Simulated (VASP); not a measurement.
# PbO2 (Plattnerite): accuracy against cost in the speed settings and PAW data sets, part 4 of 4

Aim: find what the speed settings and PAW data sets change for PbO2 (Plattnerite), and what they cost. The series runs use PBE. The start is a cell from a database of measured crystal structures.

VASP 6.6.1, plane waves and PAW; the level of theory is named at each step.

Still holding for the runs below: Spin-orbit coupling is off here; with elements this heavy it splits and shifts levels by tenths of an eV or more.

So far. Step 18 (PAW data sets: recommended 54: Pb d O): With 52 valence electrons the pressure is 9.21 GPa, -2.00 GPa from the first of the series, after 14 cycles in 17 s. Step 19 (PAW data sets: GW 64: Pb d GW O GW): With 56 valence electrons the pressure is 9.19 GPa, -2.02 GPa from the first of the series, after 13 cycles in 24 s.

### 20. PAW data sets: hard 64: Pb d O h (continued)

Level of this step: PBE; plane waves and PAW (Pb_d, O_h) (VASP).

Parts of OUTCAR (step 20):

```text
  Total        4.4841087      4.4841087      5.5546731     -0.0000000      0.0000000      0.0000000
  in kB       86.2771206     86.2771206    106.8754652     -0.0000000      0.0000000      0.0000000
  external PRESSURE =      93.1432355 kB  Pullay stress =       0.0000000 kB

 POSITION                                       TOTAL-FORCE (eV/Angst)
 -----------------------------------------------------------------------------------
      0.00000      0.00000      0.00000        -0.000000     -0.000000     -0.000000
      2.47885      2.47885      1.69395        -0.000000     -0.000000     -0.000000
      1.52301      1.52301      0.00000        -0.045694     -0.045694     -0.000000
      0.95584      4.00186      1.69395         0.045694     -0.045694     -0.000000
      3.43469      3.43469      0.00000         0.045694      0.045694      0.000000
      4.00186      0.95584      1.69395        -0.045694      0.045694      0.000000
 -----------------------------------------------------------------------------------
    total drift:                                0.000000      0.000000      0.000000

  FREE ENERGIE OF THE ION-ELECTRON SYSTEM (eV)
  ---------------------------------------------------
  free  energy   TOTEN  =       -31.7396243889 eV

  energy  without entropy=      -31.7376688654  energy(sigma->0) =      -31.73864663

[... 1 part as in an earlier step ...]

[... 2 further parts left out ...]
[key lines of the parts left out:]
E-fermi :   4.8749
```

With 52 valence electrons the pressure is 9.31 GPa, -1.89 GPa from the first of the series, after 13 cycles in 39 s.

### 21. PAW data sets: soft 64: Pb d O s

This step: PBE; plane waves and PAW (Pb_d, O_s) (VASP 6.6.1).

Input file INCAR:

```
SYSTEM = PbO2
PREC = Accurate
ENCUT = 400
EDIFF = 1E-06
NELM = 100
ISMEAR = -1
SIGMA = 0.05
LREAL = .FALSE.
ALGO = Normal
GGA = PE
NBANDS = 32
LORBIT = 11
LWAVE = .FALSE.
LCHARG = .FALSE.
KPAR = 8
ISIF = 2
```

Input file POSCAR:

```
PbO2
1.0
    4.9577000000      0.0000000000      0.0000000000
    0.0000000000      4.9577000000      0.0000000000
    0.0000000000      0.0000000000      3.3879000000
Pb O
2 4
Direct
    0.0000000000      0.0000000000      0.0000000000
    0.5000000000      0.5000000000      0.5000000000
    0.3072000000      0.3072000000      0.0000000000
    0.1928000000      0.8072000000      0.5000000000
    0.6928000000      0.6928000000      0.0000000000
    0.8072000000      0.1928000000      0.5000000000
```

Input file KPOINTS:

```
Automatic mesh
0
Gamma
5 5 7
0 0 0
```

The projector-augmented-wave data sets are Pb_d and O_s (PBE family, release 64).

Command:

```console
mpirun -np 8 vasp_std
```

The program printed:

```text
[... set-up lines as in an earlier step ...]
 entering main loop
       N       E                     dE             d eps       ncg     rms          rms(c)
DAV:   1     0.585969386319E+03    0.58597E+03   -0.22841E+04  1536   0.167E+03
DAV:   2     0.177070066565E+02   -0.56826E+03   -0.55288E+03  1600   0.499E+02
DAV:   3    -0.357588414323E+02   -0.53466E+02   -0.52677E+02  1904   0.192E+02
DAV:   4    -0.375044883495E+02   -0.17456E+01   -0.17442E+01  1784   0.377E+01
[...]
DAV:  13    -0.316727845653E+02    0.46626E-05   -0.17386E-05  2400   0.715E-02    0.300E-02
DAV:  14    -0.316727832020E+02    0.13633E-05   -0.36050E-06  1664   0.325E-02    0.640E-03
DAV:  15    -0.316727827425E+02    0.45950E-06   -0.12363E-06  1168   0.124E-02
   1 F= -.31672783E+02 E0= -.31671810E+02  d E =-.194532E-02
```

It took 10 s on 8 MPI ranks of AMD EPYC 7R43, shared host; peak memory 1.3 GiB.

OUTCAR, selected parts (step 21):

```text
  Total        4.3470192      4.3470192      5.5468698     -0.0000000      0.0000000      0.0000000
  in kB       83.6394319     83.6394319    106.7253248     -0.0000000      0.0000000      0.0000000
  external PRESSURE =      91.3347296 kB  Pullay stress =       0.0000000 kB

 POSITION                                       TOTAL-FORCE (eV/Angst)
 -----------------------------------------------------------------------------------
      0.00000      0.00000      0.00000         0.000000     -0.000000     -0.000000
      2.47885      2.47885      1.69395         0.000000     -0.000000     -0.000000
      1.52301      1.52301      0.00000        -0.051440     -0.051440      0.000000
      0.95584      4.00186      1.69395         0.051440     -0.051440     -0.000000
      3.43469      3.43469      0.00000         0.051440      0.051440     -0.000000
      4.00186      0.95584      1.69395        -0.051440      0.051440     -0.000000
 -----------------------------------------------------------------------------------
    total drift:                                0.000000     -0.000000      0.000000

  FREE ENERGIE OF THE ION-ELECTRON SYSTEM (eV)
  ---------------------------------------------------
  free  energy   TOTEN  =       -31.6727827425 eV

  energy  without entropy=      -31.6708374239  energy(sigma->0) =      -31.67181008

[... 1 part as in an earlier step ...]

[... 2 further parts left out ...]
[key lines of the parts left out:]
E-fermi :   4.7892
```

With 52 valence electrons the pressure is 9.13 GPa, -2.07 GPa from the first of the series, after 15 cycles in 10 s.

### 22. The PAW data sets series as a table

This step: convergence of PBE results with the datasets; plane waves and PAW (VASP 6.6.1).

No new run; the numbers come from the runs before.

Differences are taken from the run with recommended 64: Pb_d O. Results of the series, by row:

```tsv
setting	status	pressure (GPa)	largest force difference (meV/Å)	gap (eV)	SCF cycles	wall time (s)
minimal 64: Pb O, 520 eV	converged	11.21	6.703	0.1357	13	17.8
recommended 64: Pb_d O, 520 eV	converged	9.211	0	0.135	14	22
recommended 54: Pb_d O, 520 eV	converged	9.211	0	0.135	14	17.4
gw 64: Pb_d_GW O_GW, 540 eV	converged	9.19	0.675	0.1353	13	24
hard 64: Pb_d O_h, 1000 eV	converged	9.314	1.857	0.1348	13	39
soft 64: Pb_d O_s, 400 eV	converged	9.133	3.889	0.1351	15	10.4
```

### 23. Outcome

```yaml
fastest_of_the_speed_settings: PREC = Normal (10 s)
slowest_of_the_speed_settings: ISYM = 0 (45 s)
spread_of_the_pressure_over_the_speed_settings: 0.0308 GPa
spread_of_the_energy_over_the_speed_settings: 0.0442 meV/atom
spread_of_the_pressure_over_the_paw_data_sets: 2.07 GPa
```

What this shows: All speed settings that converged agree within 0.05 meV an atom. No setting beats the 10 s of PREC = Normal by a fifth or more; the slowest converged run is ISYM = 0, at 45 s. On a shared host such times are rough. The choice of data set moves the pressure between 9.13 GPa (soft 64: Pb_d O_s) and 11.21 GPa (minimal 64: Pb O); the cutoffs differ too (1000, 400, 520 and 540 eV). Data sets differ in their zero of energy, so energies are not compared.

[Lines on the potential files, build, host, timing and source positions are cut from VASP's logs without a mark.]

[Logs are printed without paths, hosts, clocks, repeated set-up lines and the standing remarks that a program may print on its own settings, such as how far it seeks lower states.]

[Hosts, paths, dates, database ids (printed as entryN), source tags and the programs' standing remarks are cut or masked in the printed files.]

[A measured line is paired with the nearest computed mode of its activity, which favours agreement.]

[In band tables of VASP the shares of atoms and orbitals are scaled to a sum of 1 inside the atoms' spheres.]
